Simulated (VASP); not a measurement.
# ScB2 (P6/mmm) in VASP: notebook

The runs below take ScB2 through single point, with PBEsol.

Everything below comes from runs of VASP 6.6.1. Logs are shortened: lines on timing, memory, paths and dates and some standing lists are left out, and cuts for length are marked.

## Step 1: The cell of the first run

Symmetry: P6/mmm, No. 191, hexagonal system. Conventional cell: a = 3.086 Å, b = 3.086 Å, c = 3.448 Å, α = 90.00°, β = 90.00°, γ = 120.00°. Within 3.3 Å of Sc (site symmetry 6/mmm) lie 12 B at 2.48 Å and 6 Sc at 3.09 Å. Within 2.5 Å of B (site symmetry -6m2) lie 3 B at 1.78 Å and 6 Sc at 2.48 Å.

## Step 2: Single point, PBEsol (9.48 Å³/atom)

Contents of INCAR:

```
SYSTEM = ScB2
PREC = Accurate
ENCUT = 520
EDIFF = 1E-6
ISMEAR = -1
SIGMA = 0.03
LREAL = .False.
LASPH = .True.
NELM = 80
ALGO = Normal
ISIF = 2
LWAVE = .False.
LCHARG = .True.
GGA = PS
LELF = .True.
LVHAR = .True.
NBANDS = 16
```

Contents of KPOINTS:

```
regular mesh
0
Gamma
  12 12 9
  0 0 0
```

Contents of POSCAR:

```
ScB2
1.0
    3.0856962332      0.0000000000      0.0000000000
   -1.5428481166      2.6722913263      0.0000000000
    0.0000000000      0.0000000000      3.4481431027
Sc B
1 2
Direct
    0.0000000000      0.0000000000      0.0000000000
    0.3333333333      0.6666666667      0.5000000000
    0.6666666667      0.3333333333      0.5000000000
```

Potentials or basis: VASP PAW PBE potentials, release 64 (Sc_sv, B).

Started as:

```console
cat potpaw_PBE.64/Sc_sv/POTCAR potpaw_PBE.64/B/POTCAR > POTCAR
mpirun -np 1 vasp_std > vasp.out
```

OUTCAR:

```text
SYSTEM = ScB2
   PREC = Accurate
   ENCUT = 520
   EDIFF = 1E-6
   ISMEAR = -1
   LREAL = .False.
   LASPH = .True.
   NELM = 80
   ISIF = 2
   GGA = PS

 ion  position               nearest neighbor table
   1  0.000  0.000  0.000-   2 2.48   3 2.48   2 2.48   3 2.48   2 2.48   2 2.48   3 2.48   3 2.48
                             3 2.48   3 2.48   2 2.48   2 2.48
   2  0.333  0.667  0.500-   3 1.78   3 1.78   3 1.78   1 2.48   1 2.48   1 2.48   1 2.48   1 2.48
                             1 2.48
   3  0.667  0.333  0.500-   2 1.78   2 1.78   2 1.78   1 2.48   1 2.48   1 2.48   1 2.48   1 2.48
                             1 2.48

  LATTYP: Found a hexagonal cell.
 ALAT       =     3.0856962332
 C/A-ratio  =     1.1174603208

  Lattice vectors:

 A1 = (   3.0856962332,   0.0000000000,   0.0000000000)
 A2 = (  -1.5428481166,   2.6722913263,   0.0000000000)
 A3 = (   0.0000000000,   0.0000000000,   3.4481431027)

Analysis of symmetry for initial positions (statically):
=====================================================================
 Subroutine PRICEL returns:
 Original cell was already a primitive cell.

 Routine SETGRP: Setting up the symmetry group for a
 hexagonal supercell.

 Subroutine GETGRP returns: Found 24 space group operations
 (whereof 24 operations were pure point group operations)
 out of a pool of 24 trial point group operations.

The static configuration has the point symmetry D_6h.

Analysis of symmetry for dynamics (positions and initial velocities):
=====================================================================
 Subroutine PRICEL returns:
 Original cell was already a primitive cell.

 Routine SETGRP: Setting up the symmetry group for a
 hexagonal supercell.

 Subroutine GETGRP returns: Found 24 space group operations
 (whereof 24 operations were pure point group operations)
 out of a pool of 24 trial point group operations.

The dynamic configuration has the point symmetry D_6h.

 Subroutine INISYM returns: Found 24 space group operations
 (whereof 24 operations are pure point group operations),
 and found     1 'primitive' translations

----------------------------------------------------------------------------------------

                                     Primitive cell

  volume of cell :      28.4330

  direct lattice vectors                    reciprocal lattice vectors
     3.085696233  0.000000000  0.000000000     0.324075970  0.187105349  0.000000000
    -1.542848117  2.672291326  0.000000000     0.000000000  0.374210697  0.000000000
     0.000000000  0.000000000  3.448143103     0.000000000  0.000000000  0.290011165

  length of vectors
     3.085696233  3.085696233  3.448143103     0.374210697  0.374210697  0.290011165

  position of ions in fractional coordinates (direct lattice)
     0.000000000  0.000000000  0.000000000
     0.333333333  0.666666667  0.500000000
     0.666666667  0.333333333  0.500000000

  ion indices of the primitive-cell ions
   primitive index   ion index
                 1           1
                 2           2
                 3           3

----------------------------------------------------------------------------------------

 KPOINTS: regular mesh

Automatic generation of k-mesh.
 Grid dimensions read from file:
 generate k-points for:   12   12    9

 Generating k-lattice:

  Cartesian coordinates                     Fractional coordinates (reciprocal lattice)
     0.027006331  0.015592112  0.000000000     0.083333333  0.000000000  0.000000000
     0.000000000  0.031184225  0.000000000     0.000000000  0.083333333  0.000000000
     0.000000000  0.000000000  0.032223463     0.000000000  0.000000000  0.111111111

  Length of vectors
     0.031184225  0.031184225  0.032223463

  Shift w.r.t. Gamma in fractional coordinates (k-lattice)
     0.000000000  0.000000000  0.000000000

 Subroutine IBZKPT returns following result:
 ===========================================

 Found     95 irreducible k-points:

 Following reciprocal coordinates:
            Coordinates               Weight
  0.000000  0.000000  0.000000      1.000000
  0.083333  0.000000  0.000000      6.000000
  0.166667  0.000000  0.000000      6.000000
  0.250000  0.000000  0.000000      6.000000
  0.333333  0.000000  0.000000      6.000000
  0.416667  0.000000  0.000000      6.000000
[... 16 lines left out ...]
  0.250000  0.000000  0.111111     12.000000
  0.333333  0.000000  0.111111     12.000000
 [... further k-points ...]
   k-points           NKPTS =     95   k-points in BZ     NKDIM =     95   number of bands    NBANDS=     16
   number of dos      NEDOS =    301   number of ions     NIONS =      3
   total plane-waves  NPLWV =  16128
   dimension x,y,z NGX =    24 NGY =   24 NGZ =   28
   dimension x,y,z NGXF=    48 NGYF=   48 NGZF=   56
   ions per type =               1   2
   NGX,Y,Z   is equivalent  to a cutoff of  12.93, 12.93, 13.50 a.u.
   NGXF,Y,Z  is equivalent  to a cutoff of  25.86, 25.86, 27.00 a.u.
 SYSTEM =  ScB2
   PREC   = accura    normal or accurate (medium, high low for compatibility)
   ISTART =      0    job   : 0-new  1-cont  2-samecut
   ICHARG =      2    charge: 1-file 2-atom 10-const
   ISPIN  =      1    spin polarized calculation?
   LNONCOLLINEAR =      F non collinear calculations
   LSORBIT =      F    spin-orbit coupling
   LASPH  =      T    aspherical Exc in radial PAW
   ENCUT  =  520.0 eV  38.22 Ry    6.18 a.u.   5.74  5.74  6.41*2*pi/ulx,y,z
   NELM   =     80;   NELMIN=  2; NELMDL= -5     # of ELM steps
   EDIFF  = 0.1E-05   stopping-criterion for ELM
   LREAL  =      F    real-space projection
   EDIFFG = 0.1E-04   stopping-criterion for IOM
   NSW    =      0    number of steps for IOM
   IBRION =     -1    ionic relax: 0-MD 1-quasi-New 2-CG
   NFREE  =      0    steps in history (QN), initial steepest desc. (CG)
   ISIF   =      2    stress and relaxation
   ISYM   =      2    0-nonsym 1-usesym 2-fastsym
   POTIM  = 0.5000    time-step for ionic-motion
   TEBEG  =    0.0;   TEEND  =   0.0 temperature during run
   PSTRESS=    0.0 pullay stress
   NELECT =      17.0000    total number of electrons
   NUPDOWN=      -1.0000    fix difference up-down
   EMIN   =  10.00;   EMAX   =-10.00  energy-range for DOS
   EFERMI =   0.00;   METHOD = LEGACY
   ISMEAR =    -1;   SIGMA  =   0.03  broadening in eV -4-tet -1-fermi 0-gaus
   EFERMI_NEDOS =   21; number of points for ismear=-14 and -15
   IALGO  =     38    algorithm
   IMIX   =      4    mixing-type and parameters
     AMIX     =   0.40;   BMIX     =  1.00
     AMIX_MAG =   1.60;   BMIX_MAG =  1.00
  volume/ion in A,a.u.               =       9.48        63.96
  Fermi-wavevector in a.u.,A,eV,Ry     =   1.379168  2.606249 25.879687  1.902103
  Thomas-Fermi vector in A             =   2.504162
   LORBIT       =      0    0 simple, 1 ext, 2 COOP (PROOUT), +10 PAW based schemes
   GGA     = PS    functional components
   LHFCALC =     F    Hartree Fock is set to
   AEXX    =    0.0000 exact exchange contribution
   IVDW    =     0    specifies the selected vdW correction
   LEPSILON=     F    determine dielectric tensor
   LRPA    =     F    only Hartree local field effects (RPA)
 non-spin polarized calculation
  energy-cutoff  :      520.00
  volume of cell :       28.43
 maximum number of plane-waves:       781
 NGX is ok and might be reduce to    24
   NGX = 11   NGY = 11   NGZ = 13

 number of electron      17.0000000 magnetization

 Free energy of the ion-electron system (eV)
  ---------------------------------------------------
  ext. energy  EPLUGINS =         0.00000000
  ---------------------------------------------------
  free energy    TOTEN  =       -23.31828866 eV

  energy without entropy =      -23.31647930  energy(sigma->0) =      -23.31738398

 E-fermi :   6.3072     XC(G=0): -12.2858

 val. band max:        6.2803491396   @ k =   0.2500   0.0000   0.0000
 cond. band min:       6.3136498808   @ k =   0.0000   0.0000   0.3333
 fundamental gap:      0.0333007412
 Fermi energy:         6.3071655386

 k-point     1 :       0.0000    0.0000    0.0000
  band No.  band energies     occupation
      1     -41.4529      2.00000
      2     -20.3030      2.00000
      3     -19.9301      2.00000
      4     -19.9301      2.00000
      5      -5.5026      2.00000
      6       4.8211      2.00000
[... 8 lines left out ...]
     15      13.1821      0.00000
     16      13.8732      0.00000

 k-point     2 :       0.0833    0.0000    0.0000
  band No.  band energies     occupation
      1     -41.4468      2.00000
      2     -20.2951      2.00000
      3     -19.9748      2.00000
      4     -19.9397      2.00000
      5      -5.3684      2.00000
      6       4.7617      2.00000
[... 8 lines left out ...]
     15      13.9413      0.00000
     16      14.3468      0.00000

 k-point     3 :       0.1667    0.0000    0.0000
  band No.  band energies     occupation
      1     -41.4302      2.00000
      2     -20.2733      2.00000
      3     -20.0951      2.00000
      4     -19.9659      2.00000
      5      -4.9757      2.00000
      6       3.9200      2.00000
[... 8 lines left out ...]
     15      14.9382      0.00000
     16      15.4743      0.00000

 k-point     4 :       0.2500    0.0000    0.0000
  band No.  band energies     occupation
      1     -41.4073      2.00000
      2     -20.2555      2.00000
      3     -20.2435      2.00000
      4     -20.0015      2.00000
      5      -4.3505      2.00000
      6       2.5981      2.00000
[... 8 lines left out ...]
     15      14.4896      0.00000
     16      16.6770      0.00000
[... 324 lines left out ...]
 k-point    22 :       0.1667    0.0000    0.1111
  band No.  band energies     occupation
      1     -41.4284      2.00000
      2     -20.3015      2.00000
      3     -20.0921      2.00000
      4     -19.9637      2.00000
      5      -4.8399      2.00000
      6       3.8528      2.00000
[... 8 lines left out ...]
     15      14.9303      0.00000
     16      15.6123      0.00000

 k-point    23 :       0.2500    0.0000    0.1111
  band No.  band energies     occupation
      1     -41.4056      2.00000
      2     -20.2728      2.00000
      3     -20.2491      2.00000
      4     -19.9990      2.00000
      5      -4.2363      2.00000
      6       2.5949      2.00000
[... 8 lines left out ...]
     15      14.8300      0.00000
     16      17.0203      0.00000

 k-point    24 :       0.3333    0.0000    0.1111
  band No.  band energies     occupation
      1     -41.3827      2.00000
      2     -20.4075      2.00000
      3     -20.2382      2.00000
      4     -20.0341      2.00000
      5      -3.4383      2.00000
      6       1.2105      2.00000
[... 8 lines left out ...]
     15      14.6480      0.00000
     16      16.9920      0.00000

 [... further k-points ...]

------------------------ aborting loop because EDIFF is reached ----------------------------------------

  FORCE on cell =-STRESS in cart. coord.  units (eV):
  Direction    XX          YY          ZZ          XY          YZ          ZX
  --------------------------------------------------------------------------------------
  -------------------------------------------------------------------------------------
  Total        1.6414200      1.6414200      1.2638168      0.0000000     -0.0000000      0.0000000
  in kB       92.4928252     92.4928252     71.2151570      0.0000000     -0.0000000      0.0000000
  external PRESSURE =      85.4002691 kB  Pullay stress =       0.0000000 kB

 VOLUME and BASIS-vectors are now :
 -----------------------------------------------------------------------------
  energy-cutoff  :      520.00
  volume of cell :       28.43
      direct lattice vectors                 reciprocal lattice vectors
     3.085696233  0.000000000  0.000000000     0.324075970  0.187105349  0.000000000
    -1.542848117  2.672291326  0.000000000     0.000000000  0.374210697  0.000000000
     0.000000000  0.000000000  3.448143103     0.000000000  0.000000000  0.290011165

 POSITION                                       TOTAL-FORCE (eV/Angst)
 -----------------------------------------------------------------------------------
      0.00000      0.00000      0.00000        -0.000000      0.000000      0.000000
     -0.00000      1.78153      1.72407         0.000000      0.000000      0.000000
      1.54285      0.89076      1.72407        -0.000000      0.000000     -0.000000
 -----------------------------------------------------------------------------------
    total drift:                               -0.000000      0.000000     -0.000000

  FREE ENERGIE OF THE ION-ELECTRON SYSTEM (eV)
  ---------------------------------------------------
  free  energy   TOTEN  =       -23.3182886634 eV

  energy  without entropy=      -23.3164792979  energy(sigma->0) =      -23.31738398
```

It took 74 s on 1 thread of Intel Xeon 8259CL, shared host; peak memory 0.17 GiB.

Results:

```
Free energy            : -23.3183 eV
Pressure               : 8.5 GPa
Band gap on the k mesh : zero (an odd number of electrons rules out a gap without spin polarisation)
```

Caveat: the cell stands under pressure; the PAW data sets were made with another functional, which shifts forces and pressure a little.

## Step 3: Single point, PBEsol (9.88 Å³/atom)

This run uses another cell than the first one, of 9.88 Å³/atom.

Contents of INCAR:

```
SYSTEM = ScB2
PREC = Accurate ; ENCUT = 520
EDIFF = 1E-7 ; ISMEAR = -1
SIGMA = 0.03 ; LREAL = .False.
LASPH = .True. ; NELM = 60
ALGO = Normal ; ISIF = 2
LWAVE = .False. ; LCHARG = .True.
GGA = PS ; LELF = .True.
LVHAR = .True. ; NBANDS = 16
```

Contents of KPOINTS:

```
Automatic mesh
0
Gamma
  12 12 9
  0 0 0
```

Contents of POSCAR:

```
ScB2
1.0
    3.1288584140      0.0000000000      0.0000000000
   -1.5644292070      2.7096708713      0.0000000000
    0.0000000000      0.0000000000      3.4963751271
Sc B
1 2
Direct
    0.0000000000      0.0000000000      0.0000000000
    0.3333333333      0.6666666667      0.5000000000
    0.6666666667      0.3333333333      0.5000000000
```

Potentials or basis: VASP PAW PBE potentials, release 64 (Sc_sv, B).

Started as:

```console
cat potpaw_PBE.64/Sc_sv/POTCAR potpaw_PBE.64/B/POTCAR > POTCAR
mpirun -np 1 vasp_std > vasp.out
```

Run time: 74 s. Hardware: 1 thread of Intel Xeon 8259CL, shared host; peak memory 0.17 GiB.

It converged, with:

```yaml
Free_energy: -23.3485 eV
Pressure: -0.5 GPa
Band_gap_on_the_k_mesh: zero (an odd number of electrons rules out a gap without spin polarisation)
```

Stress tensor (GPa, compression positive):
```
-0.29  0.00  0.00
 0.00 -0.29  0.00
 0.00  0.00 -0.84
```

Levels at points of the mesh, in eV from the Fermi level:
```
           k point  band 6  band 7  band 8  band 9  band 10  band 11  band 12  band 13
(0.00, 0.00, 0.00)   -1.53   -0.88   -0.88   -0.46     4.19     4.19     4.98     4.98
(0.50, 0.00, 0.00)   -7.61   -1.93   -1.89   -0.46     3.49     3.73     5.17     5.40
```

Caveat: the PAW data sets were made with another functional, which shifts forces and pressure a little.

## Step 4: Single point, PBEsol

This run uses another cell than the first one, of 10.08 Å³/atom.

Contents of INCAR:

```
PREC = Accurate
ENCUT = 520
EDIFF = 1E-6
ISMEAR = -1
SIGMA = 0.03
LREAL = False
LASPH = True
NELM = 80
ALGO = Normal
ISIF = 2
LWAVE = False
LCHARG = False
GGA = PS
NBANDS = 16
```

Contents of KPOINTS:

```
regular mesh
0
Gamma
  12 12 9
```

Contents of POSCAR:

```
ScB2
1.0
    3.1499999905      0.0000000000      0.0000000000
   -1.5749999953      2.7279800137      0.0000000000
    0.0000000000      0.0000000000      3.5200000000
Sc B
1 2
Direct
    0.0000000000      0.0000000000      0.0000000000
    0.3333333333      0.6666666667      0.5000000000
    0.6666666667      0.3333333333      0.5000000000
```

Started as:

```console
cat potpaw_PBE.64/Sc_sv/POTCAR potpaw_PBE.64/B/POTCAR > POTCAR
mpirun -np 1 vasp_std > vasp.out
```

Wall time 68 s (1 thread of Intel Xeon 8259CL, shared host); peak memory 0.18 GiB.

The run converged. Its results:

* Free energy: -23.3396 eV
* Pressure: -4.4 GPa
* Band gap on the k mesh: zero (an odd number of electrons rules out a gap without spin polarisation)

Stress tensor (GPa, compression positive):
```
-4.42  0.00  0.00
 0.00 -4.42  0.00
 0.00  0.00 -4.24
```

Levels at points of the mesh, in eV from the Fermi level:
| k point | band 5 | band 6 | band 7 | band 8 | band 9 | band 10 | band 11 | band 12 | band 13 | band 14 |
| --- | --- | --- | --- | --- | --- | --- | --- | --- | --- | --- |
| (0.00, 0.00, 0.00) | -11.57 | -1.54 | -0.88 | -0.88 | -0.45 | 4.09 | 4.09 | 4.86 | 4.86 | 6.53 |
| (0.50, 0.00, 0.00) | -7.64 | -7.54 | -1.89 | -1.88 | -0.45 | 3.41 | 3.66 | 5.05 | 5.27 | 7.36 |

Caveat: the cell stands under tension; the PAW data sets were made with another functional, which shifts forces and pressure a little.

(Part 1 of 2 ends here.)

The gap in the log of VASP goes by the Fermi energy; the results here count the filled bands.